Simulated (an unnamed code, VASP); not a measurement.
# Mn3GaC in two plane-wave programs, part 2 of 2

One calculation is typed for both programs; each brings its own data sets and cutoff. How far apart do they land?  The cell comes out of the VASP series on this material, whose earlier steps may have relaxed, scaled or displaced it; both programs get it as it stands.

VASP 6.6.1 and the unnamed code.

So far: Set-up; VASP: relaxation of cell and atoms, PBEsol with D3(BJ).

## (3) the unnamed code: relaxation of cell and atoms, PBEsol with D3(BJ)

Level of this step: the unnamed code beside VASP: Kohn-Sham DFT, plane waves, PBEsol with D3(BJ) (unnamed code).

The unnamed code runs on its default PAW (the set named soft_2) files.

The same cell, functional, mesh and smearing now go to the unnamed code, which takes its cutoff from its data sets.

input.yaml

```yaml
crystal:
  lattice:
    - [3.7365566507, 0.0, 0.0]
    - [0.0, 3.7367810478, 0.0]
    - [0.0, 0.0, 3.7365566507]
  atoms:
    - { symbol: Ga, position: [0.0, 0.0, 0.0] }
    - { symbol: Mn, position: [0.5, 0.5, 0.0], spin: 4.0 }
    - { symbol: Mn, position: [0.5, 0.0, 0.5], spin: -4.0 }
    - { symbol: Mn, position: [0.0, 0.5, 0.5], spin: 4.0 }
    - { symbol: C, position: [0.5, 0.5, 0.5] }
hamiltonian:
  xc: pbesol
  pseudopotentials: { kind: paw }
  dispersion: d3bj
magnetization:
  spin_polarized: true
kpoints:
  mp_grid: { grid: [8, 8, 8] }
scf:
  occupations: { method: methfessel_paxton, width: 0.15 }
relax:
  f_tol: 0.01
  max_steps: 60
  cell: { stress_tol: 0.05 }
output:
  forces: true
  stress: true
```

Run with:

```sh
$ dft run input.yaml --threads 4 --pin off --max-ram 9216MiB --backend cpu --events-out ev --progress --plain --runs-dir out
```

Numbers of over 12 decimals in the logs are rounded to 6 here.

Log:

```text
Engine: dft, aarch64-unknown-linux-gnu
Pseudopotentials: kind: paw
Pseudopotential: Ga, paw, valence charge 13, recommended cutoff 420 eV (normal), Ga.paw
Pseudopotential: Mn, paw, valence charge 15, recommended cutoff 420 eV (normal), Mn.paw
Pseudopotential: C, paw, valence charge 4, recommended cutoff 420 eV (normal), C.paw
Functional definition: PBEsol
  exchange = pbesol_x
  correlation = pbesol_c
Crystal: 5 atoms, lattice volume = 52.172 Å³
Basis set: ecut = 420 eV, 1021 PW (Γ), exchange–correlation on 50×50×50 points (8 copies of the dense FFT grid, shifted against one another)
Bands: 45, of which v1, the nominal top of the filled ones, is band 31 counted from 1 (30 counted from 0)
Symmetry: 16 space group operations
Space group: P4/mmm (ITA 123), of the structure as read, at distance tolerance 3.7e-5 Å
Magnetic group: BNS 123.339 (UNI 999), of the structure as read, at distance tolerance 3.7e-5 Å
k-points: 75 of 512
Non-local potential: Ga, projectors of the file, l = 0: 2, l = 1: 2, l = 2: 3, l = 3: 1
Non-local potential: Mn, projectors of the file, l = 0: 3, l = 1: 2, l = 2: 3, l = 3: 1
Non-local potential: C, projectors of the file, l = 0: 2, l = 1: 2, l = 2: 1
PAW form: soft (Blöchl's): semilocal exchange-correlation on the pseudo side does not see the compensation charge
PAW frozen core: Ga, regenerated for the run's functional, and the local potential with it (the file was generated under x = pbe(κ = 0.804, μ = 0.219515), c = pbe(β = 0.066725))
PAW frozen core: Mn, regenerated for the run's functional, and the local potential with it (the file was generated under x = pbe(κ = 0.804, μ = 0.219515), c = pbe(β = 0.066725))
PAW frozen core: C, regenerated for the run's functional, and the local potential with it (the file was generated under x = pbe(κ = 0.804, μ = 0.219515), c = pbe(β = 0.066725))
PAW one-centre angular grid: Ga, 590 points (default); XC on 64 Gauss nodes
PAW one-centre angular grid: Mn, 590 points (default); XC on 64 Gauss nodes
PAW one-centre angular grid: C, 110 points (default); XC on 64 Gauss nodes
Initial density: superposition of atomic densities (chi_scale 0.1, normalization cell, long waves kept (reshape's long-wave potential 0.00 eV rms))
Starting moments: Σ|m| = 12 μB on 3 of 5 sites
Initial wavefunctions: pseudopotential atomic-orbital guess
Functional: x = pbesol(κ = 0.804, μ = 0.123457), c = pbesol(β = 0.046)
SCF iter   1: F=—  HF=-15595.467951 eV  |F-HF|=—  |Δ(HF+E_count)|=         —  Δρ=9.16e-2 (↑9.16e-2 ↓7.87e-2)  dr2=9.65e0  dr2_m=1.69e0  M=3.059 μB ∫|m|=9.618 μB  β_m=0.30  ethr=3.10e-3  ⟨swp⟩=5.5  Hψ=23539  notcnv=0  defer=75
Mixer restart at iter 1: flushing history
preconditioner: auto → Kerker (q_TF=auto, 2.808 Å⁻¹)  [metal: Δε(μ)=0.006 eV  Ē_g=12.703 eV  σ=0.150 eV  W_gap=0.02  n_scr=18 (ndim 8)  ℏωp=31.7 eV  f_vac=0.000  D(μ)=4.09/eV (n_scr^D=56)]
spin=Collinear: Kerker preconditioning applied to the charge; magnetization (m = ρ↑ − ρ↓) channel mixes plain (no charge-response kernel on spin).
SCF iter   2: F=—  HF=-15593.658459 eV  |F-HF|=—  |Δ(HF+E_count)|=    1.81e0  Δρ=5.03e-2 (↑5.03e-2 ↓4.89e-2)  dr2=2.74e0  dr2_m=8.06e-1  M=3.056 μB ∫|m|=9.507 μB  β_m=0.46  ethr=3.10e-3  ⟨swp⟩=3.1  Hψ=11453  notcnv=0  defer=866
SCF iter   3: F=—  HF=-15595.803258 eV  |F-HF|=—  |Δ(HF+E_count)|=    2.14e0  Δρ=3.96e-2 (↑3.63e-2 ↓3.96e-2)  dr2=4.62e-1  dr2_m=6.15e-1  M=2.802 μB ∫|m|=8.739 μB  β_m=0.73  ethr=3.10e-3  ⟨swp⟩=2.0  Hψ=9284  notcnv=0  defer=882
SCF iter   4: F=—  HF=-15597.188768 eV  |F-HF|=—  |Δ(HF+E_count)|=    1.39e0  Δρ=3.69e-2 (↑3.50e-2 ↓3.69e-2)  dr2=2.28e-1  dr2_m=5.84e-1  M=2.405 μB ∫|m|=7.883 μB  β_m=0.13  ethr=7.45e-4  ⟨swp⟩=2.1  Hψ=9513  notcnv=0  defer=867
SCF iter   5: F=—  HF=-15599.285186 eV  |F-HF|=—  |Δ(HF+E_count)|=         —  Δρ=1.21e-1 (↑1.21e-1 ↓1.05e-1)  dr2=3.35e-1  dr2_m=6.01e0  M=0.721 μB ∫|m|=4.758 μB  β_m=1.00  ethr=3.68e-4  ⟨swp⟩=2.2  Hψ=9792  notcnv=0  defer=829
Mixer restart at iter 5: flushing history
SCF iter   6: F=—  HF=-15598.639312 eV  |F-HF|=—  |Δ(HF+E_count)|=   6.46e-1  Δρ=2.97e-2 (↑2.96e-2 ↓2.97e-2)  dr2=1.48e0  dr2_m=8.72e-3  M=0.724 μB ∫|m|=4.803 μB  β_m=0.86  ethr=8.06e-5  ⟨swp⟩=3.3  Hψ=14623  notcnv=0  defer=827
SCF iter   7: F=—  HF=-15598.877854 eV  |F-HF|=—  |Δ(HF+E_count)|=   2.39e-1  Δρ=4.23e-2 (↑4.23e-2 ↓2.78e-2)  dr2=9.75e-1  dr2_m=2.41e-1  M=0.598 μB ∫|m|=4.147 μB  β_m=0.56  ethr=8.06e-5  ⟨swp⟩=3.8  Hψ=17118  notcnv=0  defer=804
SCF iter   8: F=—  HF=-15598.460398 eV  |F-HF|=—  |Δ(HF+E_count)|=   4.17e-1  Δρ=9.08e-3 (↑9.08e-3 ↓7.34e-3)  dr2=2.09e-2  dr2_m=2.66e-2  M=0.658 μB ∫|m|=4.384 μB  β_m=0.82  ethr=8.06e-5  ⟨swp⟩=3.0  Hψ=15023  notcnv=0  defer=830
SCF iter   9: F=—  HF=-15598.442900 eV  |F-HF|=—  |Δ(HF+E_count)|=   1.75e-2  Δρ=2.80e-3 (↑2.80e-3 ↓1.91e-3)  dr2=7.23e-3  dr2_m=4.55e-4  M=0.661 μB ∫|m|=4.294 μB  β_m=0.78  ethr=3.38e-5  ⟨swp⟩=2.0  Hψ=11553  notcnv=0  defer=830
SCF iter  10: F=—  HF=-15598.443147 eV  |F-HF|=—  |Δ(HF+E_count)|=   2.47e-4  Δρ=1.86e-3 (↑1.21e-3 ↓1.86e-3)  dr2=1.98e-3  dr2_m=5.10e-4  M=0.673 μB ∫|m|=4.294 μB  β_m=0.76  ethr=1.17e-5  ⟨swp⟩=2.0  Hψ=9500  notcnv=0  defer=830
[...]
SCF iter  19: F=—  HF=-15598.418103 eV  |F-HF|=—  |Δ(HF+E_count)|=   2.32e-6  S|Δr|=    0.00e0  Δρ=3.64e-5 (↑2.21e-5 ↓3.64e-5)  dr2=8.19e-7  dr2_m=1.50e-7  M=0.747 μB ∫|m|=4.367 μB  β_m=0.65  ethr=6.64e-10  ⟨swp⟩=2.7  Hψ=11292  notcnv=0  defer=830
SCF iter  20: F=—  HF=-15598.418103 eV  |F-HF|=—  |Δ(HF+E_count)|=   3.22e-7  S|Δr|=    0.00e0  Δρ=9.72e-6 (↑9.31e-6 ↓9.72e-6)  dr2=3.33e-8  dr2_m=2.70e-8  M=0.747 μB ∫|m|=4.367 μB  β_m=0.82  ethr=1.61e-10  ⟨swp⟩=3.0  Hψ=25945  notcnv=0
SCF iter  21: F=-15598.418103 eV  HF=-15598.418103 eV  |F-HF|=2.03e-8  |Δ(HF+E_count)|=   2.19e-8  S|Δr|=    0.00e0  Δρ=7.54e-6 (↑7.54e-6 ↓3.42e-6)  dr2=2.58e-8  dr2_m=1.09e-8  M=0.747 μB ∫|m|=4.367 μB  ethr=5.37e-11  ⟨swp⟩=3.5  Hψ=16883  notcnv=0
SCF 1 converged in 21 iterations: F = -15598.418103 eV  dr2 = 2.58e-8
  greatest PAW one-centre occupation: 1.001 electrons in one spin orbital (limit 2), on the Mn atom at site 2 (counted from 0), in its partial waves of l = 1
relax step   1: F+E_penalty+E_count = -15598.41810308 eV  Δ(F+E_penalty+E_count) = +0.000e0 eV  max|allowed force component| = 1.423e-28 eV/Å  Δτ_max = 0.0000 Å  P = +1.440 GPa  Ω = 52.172 Å³  (21 SCF iters, dr2 threshold 1.00e-7 eV, accepted)
[...]
relax step   2: F+E_penalty+E_count = -15598.42025992 eV  Δ(F+E_penalty+E_count) = -2.157e-3 eV  max|allowed force component| = 2.146e-28 eV/Å  Δτ_max = 0.0000 Å  P = +0.708 GPa  Ω = 52.349 Å³  energy of the carried Pulay correction = -1.764e-4 eV  (11 SCF iters, dr2 threshold 5.00e-7 eV, accepted)
[...]
relax step   3: F+E_penalty+E_count = -15598.42102348 eV  Δ(F+E_penalty+E_count) = -7.636e-4 eV  max|allowed force component| = 2.122e-29 eV/Å  Δτ_max = 0.0000 Å  P = +0.036 GPa  Ω = 52.520 Å³  energy of the carried Pulay correction = -3.471e-4 eV  (11 SCF iters, dr2 threshold 5.00e-7 eV, accepted)
[...]
relax step   4: F+E_penalty+E_count = -15598.42137674 eV  Δ(F+E_penalty+E_count) = -3.533e-4 eV  max|allowed force component| = 1.138e-29 eV/Å  Δτ_max = 0.0000 Å  P = +0.045 GPa  Ω = 52.520 Å³  stress off target by 5.71e-2 GPa  SCF on the basis re-selected at this cell (its energy is not comparable with the rows above)  (9 SCF iters)
[...]
relax step   5: F+E_penalty+E_count = -15598.42136694 eV  Δ(F+E_penalty+E_count) = +9.806e-6 eV  max|allowed force component| = 2.359e-29 eV/Å  Δτ_max = 0.0000 Å  P = -0.004 GPa  Ω = 52.531 Å³  energy of the carried Pulay correction = -1.140e-5 eV  (7 SCF iters, dr2 threshold 8.16e-9 eV, accepted)
[...]
relax step   6: F+E_penalty+E_count = -15598.42138078 eV  Δ(F+E_penalty+E_count) = -1.384e-5 eV  max|allowed force component| = 2.410e-29 eV/Å  Δτ_max = 0.0000 Å  P = -0.004 GPa  Ω = 52.531 Å³  stress off target by 5.80e-3 GPa  SCF on the basis re-selected at this cell (its energy is not comparable with the rows above)  (7 SCF iters)
basis re-selected at this cell: Δ(F+E_penalty+E_count) = -1.384e-5 eV, ΔP = +0.000 GPa vs the last step (what re-selecting the basis moved, of the pressure what is left beyond the Pulay correction that the steps carried, after the strain that the cell walked since its last selection, with what the two solves' SCF thresholds leave and, on support functions, any second-order correction that the steps lacked; it is no m [...]
SCF converged after 7 iterations
Stability not checked: this state was not tested for a lower state beside it, because cold or Methfessel-Paxton smearing, or corrected tetrahedra, fill the levels in a way that the test cannot read (fill_not_monotonic; see scf.lower_state_search)
Magnetization: 0.7284 μB (31.3642 up, 30.6358 down)
Absolute magnetization: 4.4877 μB (∫|ρ↑−ρ↓|, with the PAW one-centre terms)
Spin contamination: 1.4964 ħ² per cell (⟨S²⟩ above its minimum at these occupations)
Per-site moments (μB) at R_I (Å): [(-0.019255, 1.090119), (1.058125, 0.770831), (-1.472331, 0.775675), (1.058125, 0.770831), (-0.017254, 0.770831)]
Free energy (F): -15598.421381 eV
Harris-Foulkes:  -15598.421381 eV  (|F-HF|=2.55e-11)
Internal energy: -15598.425692 eV  (E = F + TS)
E sigma→0 (E₀):  -15598.422459 eV
Entropy (-TS):   0.004312 eV (0.862 meV/atom)
Fermi energy:    17.503008 eV
--- Per-component energies (eV) ---
  E_band       = -499.229522
  E_kinetic    = 1139.504932
  E_local      = -6770.035647  (includes V_loc(G=0)·N_el)
  E_nonlocal   = 1173.941159
  E_hartree    = 2912.303080
  E_xc         = -463.771610
  E_vxc        = -564.631145  (∫ρ·V_xc dr)
  E_paw        = -5850.574377  (= ΣΔE_a)
  E_vpaw       = -1302.614355  (= ΣTr[D̂ρ^β])
  E_aug_tail   = -0.000176  (compensation charges beyond the density's cutoff)
  E_ewald      = -7739.601367
  E_disp       = -1.584716  (pairwise vdW)
  E_core_change = 1.393029  (= ΣΔE_core)
  E_smearing   = 0.004312  (= −TS)
  E_closure    = 0.000000  (closes the sum)
  Σ components = -15598.421381   (vs F -15598.421381, Δ=0.00e0)
--- Forces (eV/Å), atoms counted from 1 ---
  atom   1  Ga     0.00000000    -0.00000000     0.00000000
  atom   2  Mn     0.00000000    -0.00000000     0.00000000
  atom   3  Mn    -0.00000000     0.00000000     0.00000000
  atom   4  Mn     0.00000000     0.00000000     0.00000000
  atom   5  C      0.00000000    -0.00000000    -0.00000000
  max |Σ_I F_I| component: 3.18e-29 eV/Å
--- Stress (GPa, compression-positive) ---
       -0.005801      -0.000000       0.000000
       -0.000000      -0.000101      -0.000000
        0.000000      -0.000000      -0.005801
  P = ⅓ Tr σ = -0.0039 GPa (-0.039 kbar)
--- Relaxed structure (4 steps of the walk, 4 accepted, 2 SCFs on fresh bases) ---
  F+E_penalty+E_count = -15598.42138078 eV   max|allowed force component| = 2.410e-29 eV/Å   (the final SCF, on the basis selected at the relaxed cell)
  cell:  # Å, volume = 52.5311 Å³
    - [3.737361, 0, 0]
    - [0, 3.760850, 0]
    - [0, 0, 3.737361]
  atoms:
    - { symbol: Ga, position: [0, 0, 0] }
    - { symbol: Mn, position: [0.5, 0.5, 0] }
    - { symbol: Mn, position: [0.5, 0, 0.5] }
    - { symbol: Mn, position: [0, 0.5, 0.5] }
    - { symbol: C, position: [0.5, 0.5, 0.5] }
```

The job ended after 44 s (4 threads of Arm Neoverse V2, shared host; peak memory 0.56 GiB; 2.6 min of CPU time).

## (4) Side by side

Known differences besides the PAW data sets themselves: both relaxations stop at a tolerance, which leaves soft axes loose, and VASP keeps its plane-wave basis; the data sets hold 62 valence electrons in the unnamed code (default PAW (the set named soft_2) files) and 56 in VASP; the cutoff is 420 eV in the unnamed code and 520 eV in VASP; the unnamed code makes its cores anew for this functional, VASP keeps those of its PBE data sets; VASP leaves aspherical gradient terms in its spheres out (LASPH is not set), the unnamed code keeps them; the unnamed code adds a Pulay correction to the stress that steers its cell, VASP none; site moments are counted in spheres of each program's own size. Total energies have different zeros and are not compared.

Both answers:

| quantity | unnamed code | VASP | difference |
| --- | --- | --- | --- |
| volume (Å³) | 52.53 | 52.64 | -0.22 % |
| edge a after relaxation, in the typed setting (Å) | 3.737 | 3.740 | -0.06 % |
| edge b after relaxation, in the typed setting (Å) | 3.761 | 3.764 | -0.09 % |
| total moment (μB) | 0.73 | 0.71 | +0.02 |
| moment on Mn3 (μB) | -1.47 | -1.78 | +0.30 |
| moment on Mn2 (μB) | 1.06 | 1.26 | -0.20 |
| moment on Mn4 (μB) | 1.06 | 1.26 | -0.20 |

The walks stopped with 0.00 GPa left in the unnamed code and -0.04 GPa in VASP; each walk ends within a tolerance, so the volume difference is uncertain by about these residues over the bulk modulus, most in soft cells.

## (5) the unnamed code: relaxation of cell and atoms, RPBE

The relaxed volume is the usual yardstick between codes: its relative difference is about their pressure difference at one cell divided by the bulk modulus. The cell compared in this pair holds 58.11 Å³, against 52.17 Å³ for the pair before.

The cell comes out of the VASP series on this material, whose earlier steps may have relaxed, scaled or displaced it; both programs get it as it stands.

input.yaml, the sections that differ from step 3:

```yaml
crystal:
  lattice:
    - [3.8506634786, 0.0, 0.0]
    - [0.0, 3.9187135185, 0.0]
    - [0.0, 0.0, 3.8506634786]
  atoms:
    - { symbol: Ga, position: [0.0, 0.0, 0.0] }
    - { symbol: Mn, position: [0.5, 0.5, 0.0], spin: 4.0 }
    - { symbol: Mn, position: [0.5, 0.0, 0.5], spin: -4.0 }
    - { symbol: Mn, position: [0.0, 0.5, 0.5], spin: 4.0 }
    - { symbol: C, position: [0.5, 0.5, 0.5] }
hamiltonian:
  xc: rpbe
  pseudopotentials: { kind: paw }
# magnetization, kpoints, scf, relax, output: as in step 3
```

Log:

```text
[...]
Crystal: 5 atoms, lattice volume = 58.105 Å³
Basis set: ecut = 420 eV, 1157 PW (Γ), exchange–correlation on 54×54×54 points (8 copies of the dense FFT grid, shifted against one another)
Bands: 45, of which v1, the nominal top of the filled ones, is band 31 counted from 1 (30 counted from 0)
Symmetry: 16 space group operations
[...]
cell:  # Å, volume = 57.9319 Å³
    - [3.847580, 0.0, 0]
    - [0.0, 3.913297, 0.0]
    - [0, 0.0, 3.847580]
  atoms:
    - { symbol: Ga, position: [0, 0.0, 0] }
    - { symbol: Mn, position: [0.500000, 0.500000, 0] }
    - { symbol: Mn, position: [0.500000, 0.0, 0.500000] }
    - { symbol: Mn, position: [0, 0.500000, 0.500000] }
    - { symbol: C, position: [0.500000, 0.500000, 0.500000] }
[key lines of the parts left out:]
SCF converged after 9 iterations
Magnetization: 0.6133 μB (31.3066 up, 30.6934 down)
Free energy (F): -15751.696442 eV
Fermi energy:    15.959887 eV
P = ⅓ Tr σ = -0.0091 GPa (-0.091 kbar)
```

It took 29 s on 4 threads; peak memory 0.59 GiB; 1.8 min of CPU time.

## (6) VASP: relaxation of cell and atoms, RPBE

The same cell, functional, mesh and smearing now go to VASP, with its own data sets and cutoff.

INCAR

```
SYSTEM = Mn3GaC
PREC = Accurate
ENCUT = 520
EDIFF = 1E-06
NELM = 100
ISMEAR = 1
SIGMA = 0.15
LREAL = .FALSE.
ALGO = Normal
GGA = RP
NBANDS = 37
ISPIN = 2
MAGMOM = 0 4 -4 4 0
LMAXMIX = 4
LORBIT = 11
LWAVE = .FALSE.
LCHARG = .FALSE.
KPAR = 4
IBRION = 2
NSW = 50
ISIF = 3
EDIFFG = -0.004
```

POSCAR

```
Mn3GaC
1.0
    3.8506634786      0.0000000000      0.0000000000
    0.0000000000      3.9187135185      0.0000000000
    0.0000000000      0.0000000000      3.8506634786
Ga Mn C
1 3 1
Direct
    0.0000000000      0.0000000000      0.0000000000
    0.5000000000      0.5000000000      0.0000000000
    0.5000000000      0.0000000000      0.5000000000
    0.0000000000      0.5000000000      0.5000000000
    0.5000000000      0.5000000000      0.5000000000
```

KPOINTS

```
Automatic mesh
0
Gamma
8 8 8
0 0 0
```

Potentials, in the order of the species: Ga_d, Mn_pv and C (PBE family, release 64).

Run with:

```sh
$ mpirun -np 4 vasp_std
```

Log:

```text
[banner, memory and clock lines left out]
running    4 mpi-ranks, on    1 nodes
[...]
[... a notice as in an earlier step ...]

 LDA part: xc-table for (Slater+PW92), standard interpolation
 POSCAR, INCAR and KPOINTS ok, starting setup
[...]
entering main loop
       N       E                     dE             d eps       ncg     rms          rms(c)
DAV:   1     0.616258076778E+03    0.61626E+03   -0.30944E+04 12267   0.241E+03
DAV:   2     0.213519908739E+02   -0.59491E+03   -0.57448E+03 11120   0.595E+02
DAV:   3    -0.409831133111E+02   -0.62335E+02   -0.60236E+02 12106   0.183E+02
DAV:   4    -0.438180193895E+02   -0.28349E+01   -0.27992E+01 12803   0.386E+01
[...]
DAV:  14    -0.372370483191E+02   -0.13698E-04   -0.94580E-05 12764   0.591E-02    0.267E-02
DAV:  15    -0.372370488730E+02   -0.55389E-06   -0.11976E-05 12241   0.271E-02    0.959E-03
DAV:  16    -0.372370484667E+02    0.40629E-06   -0.11257E-06  6649   0.843E-03
   1 F= -.37237048E+02 E0= -.37238169E+02  d E =-.372370E+02  mag=     0.6228
[...]
reached required accuracy - stopping structural energy minimisation
```

Parts of OUTCAR (step 6):

```text
  Total        0.0029086     -0.0005058      0.0029086     -0.0000000      0.0000000      0.0000000
  in kB        0.0802016     -0.0139461      0.0802016     -0.0000000      0.0000000      0.0000000
  external PRESSURE =       0.0488191 kB  Pullay stress =       0.0000000 kB

 POSITION                                       TOTAL-FORCE (eV/Angst)
 -----------------------------------------------------------------------------------
      0.00000      0.00000      0.00000         0.000000      0.000000      0.000000
      1.92533      1.95936      0.00000         0.000000      0.000000      0.000000
      1.92533      0.00000      1.92533         0.000000      0.000000      0.000000
      0.00000      1.95936      1.92533         0.000000      0.000000      0.000000
      1.92533      1.95936      1.92533         0.000000      0.000000      0.000000
 -----------------------------------------------------------------------------------
    total drift:                                0.000000      0.000000     -0.000000

  FREE ENERGIE OF THE ION-ELECTRON SYSTEM (eV)
  ---------------------------------------------------
  free  energy   TOTEN  =       -37.2370484667 eV

  energy  without entropy=      -37.2404100462  energy(sigma->0) =      -37.23816899

 magnetization (x)
# of ion       s       p       d       tot
------------------------------------------
    1       -0.010  -0.033   0.002  -0.040
    2        0.016   0.016   1.575   1.608
    3       -0.032  -0.034  -2.446  -2.511
    4        0.016   0.016   1.575   1.608
    5       -0.003  -0.023   0.000  -0.027
--------------------------------------------------
tot         -0.012  -0.058   0.707   0.637

[... 2 parts as in an earlier step ...]

[... 2 further parts left out ...]
[key lines of the parts left out:]
E-fermi :   8.7424
```

## (7) Comparison

The two programs side by side:

| quantity | unnamed code | VASP | difference |
| --- | --- | --- | --- |
| volume (Å³) | 57.93 | 58.11 | -0.30 % |
| edge a after relaxation, in the typed setting (Å) | 3.848 | 3.851 | -0.08 % |
| edge b after relaxation, in the typed setting (Å) | 3.913 | 3.919 | -0.14 % |
| total moment (μB) | 0.61 | 0.62 | -0.01 |
| moment on Mn3 (μB) | -2.15 | -2.51 | +0.36 |
| moment on Mn2 (μB) | 1.37 | 1.61 | -0.24 |
| moment on Mn4 (μB) | 1.37 | 1.61 | -0.24 |

The walks stopped with -0.01 GPa left in the unnamed code and 0.00 GPa in VASP; each walk ends within a tolerance, so the volume difference is uncertain by about these residues over the bulk modulus, most in soft cells.

## (8) Results

```yaml
difference_in_volume_relaxation_of_cell_and_atoms_pbesol_with_d3_bj: -0.22 %
difference_in_volume_relaxation_of_cell_and_atoms_rpbe: -0.30 %
```

**Reading.** The difference in volume is -0.30 % (relaxation of cell and atoms, RPBE), within the 1.2 % picked in this series as the mark of a large difference, as far as the stopping tolerances let one tell. Differences of this kind measure data sets and numerical settings, not the functional's error against experiment.

[Lines on the potential files, build, host, timing and source positions are cut from VASP's logs without a mark.]

[Logs are printed without paths, hosts, clocks, repeated set-up lines and the standing remarks that a program may print on its own settings, such as how far it seeks lower states.]

[Hosts, paths, dates, database ids (printed as entryN), source tags and the programs' standing remarks are cut or masked in the printed files.]
